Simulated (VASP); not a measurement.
Input of a VASP 6.6.1 run:

The input INCAR:

```
PREC = Accurate
ENCUT = 520
EDIFF = 1E-7
ISMEAR = -1
SIGMA = 0.05
LREAL = False
LASPH = True
NELM = 150
ALGO = Normal
ISIF = 2
LWAVE = False
LCHARG = False
ISPIN = 2
MAGMOM = 0.6 1 0 0 0
LORBIT = 11
LMAXMIX = 6
GGA = PE
NBANDS = 28
```

The input KPOINTS:

```
Automatic mesh
0
Gamma
  9 9 9
```

File POSCAR:

```
CeSi3Ir
1.0
   -2.1190033600      2.1190033600      4.9199314600
    2.1190033600     -2.1190033600      4.9199314600
    2.1190033600      2.1190033600     -4.9199314600
Ir Ce Si
1 1 3
Direct
    0.6616230000      0.6672260000      0.0162920000
    0.0093010000     -0.0095010000     -0.0038990000
    0.7690220000      0.2654460000      0.4998580000
    0.2554800000      0.7547570000      0.4782120000
    0.4088960000      0.4189410000      0.0062030000
```

Potentials or basis: VASP PAW PBE potentials, release 64 (Ir, Ce, Si).

Run with:

```console
$ cat potpaw_PBE.64/Ir/POTCAR potpaw_PBE.64/Ce/POTCAR potpaw_PBE.64/Si/POTCAR > POTCAR
$ mpirun -np 1 vasp_std > vasp.out
```

Problem. Predict the band gap on the k mesh.

Solution. None (metal or under the smearing width).

Problem. Estimate the pressure.

Solution. -0.2 GPa.

Stress tensor (GPa, compression positive):
```
 0.41 -0.25  1.04
-0.25  0.79  1.36
 1.04  1.36 -1.73
```

Caveat: the magnetic or orbital state may not be the lowest; without U or exact exchange the f levels are misplaced, which can shift volumes. The state reached can hang on the start; a lower one may exist.

Run time: the PBE single point behind this (5 atoms in its input) needed 66 min (wall time) on one MPI rank of Intel Xeon Platinum 8488C (Sapphire Rapids). The host was shared with other jobs.
